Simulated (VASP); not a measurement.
# K3ScV2O8 (P1) in VASP: notebook

K3ScV2O8 is run at these levels: PBEsol; tasks: single point.

Everything below comes from runs of VASP 6.6.1. Logs are shortened: lines on timing, memory, paths and dates and some standing lists are left out, and cuts for length are marked.

## Step 1: The cell of the first run

The typed cell holds 14 atoms: a = 5.951 Å, b = 5.951 Å, c = 7.637 Å, α = 90.00°, β = 90.00°, γ = 120.00°.

## Step 2: Single point, PBEsol, collinear spin, ferromagnetic start

File INCAR:

```
PREC = Accurate ; ENCUT = 520
EDIFF = 1E-7 ; ISMEAR = -1
SIGMA = 0.05 ; LREAL = F
LASPH = T ; NELM = 150
ALGO = Normal ; ISIF = 2
LWAVE = F ; LCHARG = F
ISPIN = 2 ; MAGMOM = 0 0 0 0 1.5 1.5 0 0 0 0 0 0 0 0
LORBIT = 11 ; LMAXMIX = 4
GGA = PS ; NBANDS = 73
```

File KPOINTS:

```
Automatic mesh
0
Gamma
  2 2 1
```

File POSCAR:

```
K3ScV2O8
1.0
    5.9506010000      0.0000000000      0.0000000000
   -2.9753000000      5.1533710000      0.0000000000
    0.0000000000      0.0000000000      7.6365980000
K Sc V O
3 1 2 8
Direct
    0.3976081155      0.6462565959      0.7632194336
    0.6291747142      0.3696997558      0.2420842370
   -0.0484373087     -0.0141266755      0.0096770840
    0.0028652767      0.0105367923      0.5068487303
    0.3306301305      0.6822330471      0.2883875778
    0.6837047519      0.3233805600      0.7081818370
    0.3958589100      0.6230290814      0.0768797834
    0.6396598831      0.3910061977      0.9125005664
    0.1396025504      0.8385773118      0.2934814691
    0.8816619984      0.1710142740      0.7166149115
    0.1216625521      0.3546416511      0.3525129907
    0.8242323856      0.6050408558      0.5990363772
    0.6262709583      0.8544310122      0.3854334090
    0.3703680163      0.1104131645      0.6186000625
```

Potentials or basis: VASP PAW PBE potentials, release 64 (K_sv, Sc_sv, V_sv, O).

Started as:

```
cat potpaw_PBE.64/K_sv/POTCAR potpaw_PBE.64/Sc_sv/POTCAR potpaw_PBE.64/V_sv/POTCAR potpaw_PBE.64/O/POTCAR > POTCAR
mpirun -np 1 vasp_std > vasp.out
```

OUTCAR:

```text
PREC = Accurate
   ENCUT = 520
   EDIFF = 1E-7
   ISMEAR = -1
   LREAL = F
   LASPH = T
   NELM = 150
   ISIF = 2
   ISPIN = 2
   LORBIT = 11
   GGA = PS

 ion  position               nearest neighbor table
   1  0.398  0.646  0.763-   7 2.40   8 2.81   6 3.17   3 3.44
   2  0.629  0.370  0.242-   8 2.52   7 2.81   5 3.17   3 3.64
   3  0.952  0.986  0.010-  10 2.62   9 2.77   1 3.44   2 3.64
   4  0.003  0.011  0.507-  14 2.14  11 2.15  13 2.16  10 2.16  12 2.21   9 2.28
   5  0.331  0.682  0.288-  13 1.70   7 1.74  11 1.78   9 1.79   2 3.17
   6  0.684  0.323  0.708-   8 1.66  12 1.67  14 1.79  10 1.81   1 3.17
   7  0.396  0.623  0.077-   5 1.74   1 2.40   2 2.81
   8  0.640  0.391  0.913-   6 1.66   2 2.52   1 2.81
   9  0.140  0.839  0.293-   5 1.79   4 2.28   3 2.77
  10  0.882  0.171  0.717-   6 1.81   4 2.16   3 2.62
  11  0.122  0.355  0.353-   5 1.78   4 2.15
  12  0.824  0.605  0.599-   6 1.67   4 2.21
  13  0.626  0.854  0.385-   5 1.70   4 2.16
  14  0.370  0.110  0.619-   6 1.79   4 2.14

  LATTYP: Found a hexagonal cell.
 ALAT       =     5.9506010000
 C/A-ratio  =     1.2833322214

  Lattice vectors:

 A1 = (   5.9506010000,   0.0000000000,   0.0000000000)
 A2 = (  -2.9753000000,   5.1533710000,   0.0000000000)
 A3 = (   0.0000000000,   0.0000000000,   7.6365980000)

Analysis of symmetry for initial positions (statically):
=====================================================================
 Subroutine PRICEL returns:
 Original cell was already a primitive cell.

 Routine SETGRP: Setting up the symmetry group for a
 hexagonal supercell.

 Subroutine GETGRP returns: Found  1 space group operations
 (whereof  1 operations were pure point group operations)
 out of a pool of 24 trial point group operations.

The static configuration has the point symmetry C_1 .

Analysis of symmetry for dynamics (positions and initial velocities):
=====================================================================
 Subroutine PRICEL returns:
 Original cell was already a primitive cell.

 Routine SETGRP: Setting up the symmetry group for a
 hexagonal supercell.

 Subroutine GETGRP returns: Found  1 space group operations
 (whereof  1 operations were pure point group operations)
 out of a pool of 24 trial point group operations.

The dynamic configuration has the point symmetry C_1 .

Analysis of structural, dynamic, and magnetic symmetry:
=====================================================================
 Subroutine PRICEL returns:
 Original cell was already a primitive cell.

 Routine SETGRP: Setting up the symmetry group for a
 hexagonal supercell.

 Subroutine GETGRP returns: Found  1 space group operations
 (whereof  1 operations were pure point group operations)
 out of a pool of 24 trial point group operations.

The overall configuration has the point symmetry C_1 .

 Subroutine INISYM returns: Found  1 space group operations
 (whereof  1 operations are pure point group operations),
 and found     1 'primitive' translations

----------------------------------------------------------------------------------------

                                     Primitive cell

  volume of cell :     234.1813

  direct lattice vectors                    reciprocal lattice vectors
     5.950601000  0.000000000  0.000000000     0.168050252  0.097023854  0.000000000
    -2.975300000  5.153371000  0.000000000     0.000000000  0.194047741  0.000000000
     0.000000000  0.000000000  7.636598000     0.000000000  0.000000000  0.130948362

  length of vectors
     5.950601000  5.950600201  7.636598000     0.194047715  0.194047741  0.130948362

[... 78 lines left out ...]
   LNONCOLLINEAR =      F non collinear calculations
   LSORBIT =      F    spin-orbit coupling
   LASPH  =      T    aspherical Exc in radial PAW
   ENCUT  =  520.0 eV  38.22 Ry    6.18 a.u.  11.06 11.06 14.20*2*pi/ulx,y,z
   NELM   =    150;   NELMIN=  2; NELMDL= -5     # of ELM steps
   EDIFF  = 0.1E-06   stopping-criterion for ELM
   LREAL  =      F    real-space projection
   EDIFFG = 0.1E-05   stopping-criterion for IOM
   NSW    =      0    number of steps for IOM
   IBRION =     -1    ionic relax: 0-MD 1-quasi-New 2-CG
   NFREE  =      0    steps in history (QN), initial steepest desc. (CG)
   ISIF   =      2    stress and relaxation
   ISYM   =      2    0-nonsym 1-usesym 2-fastsym
   POTIM  = 0.5000    time-step for ionic-motion
   TEBEG  =    0.0;   TEEND  =   0.0 temperature during run
   PSTRESS=    0.0 pullay stress
   NELECT =     112.0000    total number of electrons
   NUPDOWN=      -1.0000    fix difference up-down
   EMIN   =  10.00;   EMAX   =-10.00  energy-range for DOS
   EFERMI =   0.00;   METHOD = LEGACY
   ISMEAR =    -1;   SIGMA  =   0.05  broadening in eV -4-tet -1-fermi 0-gaus
   EFERMI_NEDOS =   21; number of points for ismear=-14 and -15
   IALGO  =     38    algorithm
   IMIX   =      4    mixing-type and parameters
     AMIX     =   0.40;   BMIX     =  1.00
     AMIX_MAG =   1.60;   BMIX_MAG =  1.00
  volume/ion in A,a.u.               =      16.73       112.88
  Fermi-wavevector in a.u.,A,eV,Ry     =   1.280256  2.419333 22.300699  1.639055
  Thomas-Fermi vector in A             =   2.412694
   LORBIT       =     11    0 simple, 1 ext, 2 COOP (PROOUT), +10 PAW based schemes
   GGA     = PS    functional components
   LHFCALC =     F    Hartree Fock is set to
   AEXX    =    0.0000 exact exchange contribution
   IVDW    =     0    specifies the selected vdW correction
   LEPSILON=     F    determine dielectric tensor
   LRPA    =     F    only Hartree local field effects (RPA)
 spin polarized calculation
  energy-cutoff  :      520.00
  volume of cell :      234.18
 maximum number of plane-waves:      6320
 NGX is ok and might be reduce to    48
   NGX = 23   NGY = 23   NGZ = 29

 number of electron     112.0000006 magnetization      -0.0000985

 number of electron     112.0000006 magnetization       0.0000307

 Free energy of the ion-electron system (eV)
  ---------------------------------------------------
  ext. energy  EPLUGINS =         0.00000000
  ---------------------------------------------------
  free energy    TOTEN  =      -105.77741262 eV

  energy without entropy =     -105.77741262  energy(sigma->0) =     -105.77741262

 E-fermi :   1.2648     XC(G=0):  -9.1736

 val. band max:        0.0240673588   @ k =   0.0000   0.0000   0.0000
 cond. band min:       3.0368373262   @ k =   0.0000   0.0000   0.0000
 fundamental gap:      3.0127699675
 Fermi energy:         1.2648232996

 spin component 1

 k-point     1 :       0.0000    0.0000    0.0000
  band No.  band energies     occupation
      1     -63.3913      1.00000
      2     -63.3782      1.00000
      3     -47.7487      1.00000
      4     -37.5464      1.00000
      5     -37.5130      1.00000
      6     -37.4591      1.00000
[... 273 lines left out ...]
     67       5.1439      0.00000
     68       5.4400      0.00000
 Fermi energy:         1.2648232996

 spin component 2

 k-point     1 :       0.0000    0.0000    0.0000
  band No.  band energies     occupation
      1     -63.3913      1.00000
      2     -63.3782      1.00000
      3     -47.7487      1.00000
      4     -37.5464      1.00000
      5     -37.5130      1.00000
      6     -37.4591      1.00000
[... 273 lines left out ...]
     67       5.1439      0.00000
     68       5.4400      0.00000
 [bands above 68 left out]

------------------------ aborting loop because EDIFF is reached ----------------------------------------

  FORCE on cell =-STRESS in cart. coord.  units (eV):
  Direction    XX          YY          ZZ          XY          YZ          ZX
  --------------------------------------------------------------------------------------
  -------------------------------------------------------------------------------------
  Total      -10.6652523     -8.9083114     -1.9157546      0.5145112     -1.9950236      0.5049504
  in kB      -72.9675135    -60.9472062    -13.1068487      3.5200857    -13.6491767      3.4546742
  external PRESSURE =     -49.0071895 kB  Pullay stress =       0.0000000 kB

 VOLUME and BASIS-vectors are now :
 -----------------------------------------------------------------------------
  energy-cutoff  :      520.00
  volume of cell :      234.18
      direct lattice vectors                 reciprocal lattice vectors
     5.950601000  0.000000000  0.000000000     0.168050252  0.097023854  0.000000000
    -2.975300000  5.153371000  0.000000000     0.000000000  0.194047741  0.000000000
     0.000000000  0.000000000  7.636598000     0.000000000  0.000000000  0.130948362

 POSITION                                       TOTAL-FORCE (eV/Angst)
 -----------------------------------------------------------------------------------
      0.44320      3.33040      5.82840        -0.374384      0.034150     -0.702750
      2.64400      1.90520      1.84870         0.211882     -0.097416      0.467129
      2.72910      5.08057      0.07390         0.140630      0.038984      0.334044
     -0.01430      0.05430      3.87060         0.402986      0.126990     -0.509376
     -0.06240      3.51580      2.20230        -1.702409     -1.478688     -2.468470
      3.10630      1.66650      5.40810         0.098920     -2.013056      0.498855
      0.50190      3.21070      0.58710        -0.876413      1.073066      2.116199
      2.64300      2.01500      6.96840         0.343924     -0.148048     -0.350840
     -1.66430      4.32150      2.24120         1.003715     -0.076198      0.036085
      4.73760      0.88130      5.47250        -0.363882     -0.046676     -0.695438
     -0.33120      1.82760      2.69200         0.619549      0.345726      0.861441
      3.10450      3.11800      4.57460        -0.021452      1.348948     -0.490281
      1.18450      4.40320      2.94340         0.479418      0.195798      0.591361
      1.87540      0.56900      4.72400         0.037515      0.696419      0.312041
 -----------------------------------------------------------------------------------
    total drift:                               -0.000302     -0.000259     -0.002277

  FREE ENERGIE OF THE ION-ELECTRON SYSTEM (eV)
  ---------------------------------------------------
  free  energy   TOTEN  =      -105.7774126249 eV

  energy  without entropy=     -105.7774126248  energy(sigma->0) =     -105.77741262

 total charge

# of ion       s       p       d       tot
------------------------------------------
    1        1.957   5.577   0.037   7.571
    2        1.956   5.574   0.031   7.560
    3        1.952   5.569   0.023   7.545
    4        2.179   6.194   0.889   9.261
    5        2.388   6.415   3.199  12.002
    6        2.409   6.445   3.290  12.144
    7        1.578   3.378   0.000   4.957
    8        1.584   3.397   0.000   4.980
    9        1.563   3.398   0.000   4.961
   10        1.560   3.425   0.000   4.985
   11        1.565   3.410   0.000   4.975
   12        1.574   3.438   0.000   5.013
   13        1.572   3.436   0.000   5.008
   14        1.564   3.410   0.000   4.975
--------------------------------------------------
tot         25.401  63.066   7.469  95.937

 magnetization (x)

# of ion       s       p       d       tot
------------------------------------------
    1        0.000  -0.000   0.000   0.000
    2        0.000   0.000   0.000   0.000
    3        0.000  -0.000   0.000   0.000
    4       -0.000  -0.000  -0.000  -0.000
    5        0.000  -0.000   0.000   0.000
    6        0.000   0.000   0.000   0.000
    7       -0.000  -0.000   0.000  -0.000
    8       -0.000  -0.000   0.000  -0.000
    9       -0.000  -0.000   0.000  -0.000
   10        0.000  -0.000   0.000  -0.000
   11        0.000  -0.000   0.000  -0.000
   12       -0.000  -0.000   0.000  -0.000
   13        0.000  -0.000   0.000  -0.000
   14       -0.000  -0.000   0.000  -0.000
--------------------------------------------------
tot          0.000  -0.000   0.000  -0.000
```

Wall time 6 min (1 thread of Intel Xeon (Emerald Rapids), shared host); peak memory 0.54 GiB.

Results:

```yaml
Free_energy: -105.7774 eV
Pressure: -4.9 GPa
Largest_force: 3.343 eV/Å
Band_gap_on_the_k_mesh: 3.01 eV
Net_moment: 0.00 μB per cell
Valence_electrons_inside_the_program's_atomic_spheres: K 7.57, 7.56, 7.54; Sc 9.26; V 12.00, 12.14; O 4.96, 4.98, 4.99, 4.97, 5.01 (each value once)
```

Forces in eV/Å, atoms in the order of the input:
```
K   -0.374  0.034 -0.703
K    0.212 -0.097  0.467
K    0.141  0.039  0.334
Sc   0.403  0.127 -0.509
V   -1.702 -1.479 -2.468
V    0.099 -2.013  0.499
O   -0.876  1.073  2.116
O    0.344 -0.148 -0.351
O    1.004 -0.076  0.036
O   -0.364 -0.047 -0.695
O    0.620  0.346  0.861
O   -0.021  1.349 -0.490
O    0.479  0.196  0.591
O    0.038  0.696  0.312
```

Stress tensor (GPa, compression positive):
```
-7.30  0.35  0.35
 0.35 -6.09 -1.36
 0.35 -1.36 -1.31
```

Levels at points of the mesh, in eV from the valence-band top:
Spin up:
```
           k point  band 53  band 54  band 55  band 56  band 57  band 58  band 59  band 60
(0.00, 0.00, 0.00)    -0.37    -0.28    -0.26     0.00     3.01     3.10     3.56     3.63
(0.50, 0.00, 0.00)    -0.60    -0.50    -0.27    -0.06     3.24     3.44     3.61     3.70
(0.00, 0.50, 0.00)    -0.55    -0.46    -0.26    -0.14     3.28     3.51     3.60     3.66
(0.50, 0.50, 0.00)    -0.73    -0.26    -0.14    -0.04     3.05     3.51     3.64     3.68
```
Spin down:
| k point | band 52 | band 53 | band 54 | band 55 | band 56 | band 57 | band 58 | band 59 | band 60 | band 61 |
| --- | --- | --- | --- | --- | --- | --- | --- | --- | --- | --- |
| (0.00, 0.00, 0.00) | -0.53 | -0.37 | -0.28 | -0.26 | 0.00 | 3.01 | 3.10 | 3.56 | 3.63 | 4.19 |
| (0.50, 0.00, 0.00) | -0.62 | -0.60 | -0.50 | -0.27 | -0.06 | 3.24 | 3.44 | 3.61 | 3.70 | 3.90 |
| (0.00, 0.50, 0.00) | -0.65 | -0.55 | -0.46 | -0.26 | -0.14 | 3.28 | 3.51 | 3.60 | 3.66 | 3.92 |
| (0.50, 0.50, 0.00) | -0.80 | -0.73 | -0.26 | -0.14 | -0.04 | 3.05 | 3.51 | 3.64 | 3.68 | 3.85 |

Caveat: the k points lie up to 0.82 Å⁻¹ apart; the moments typed at the start vanished in this run; the PAW data sets were made with another functional, which shifts forces and pressure a little. A k mesh can miss the band edges.

(Part 1 of 2 ends here.)
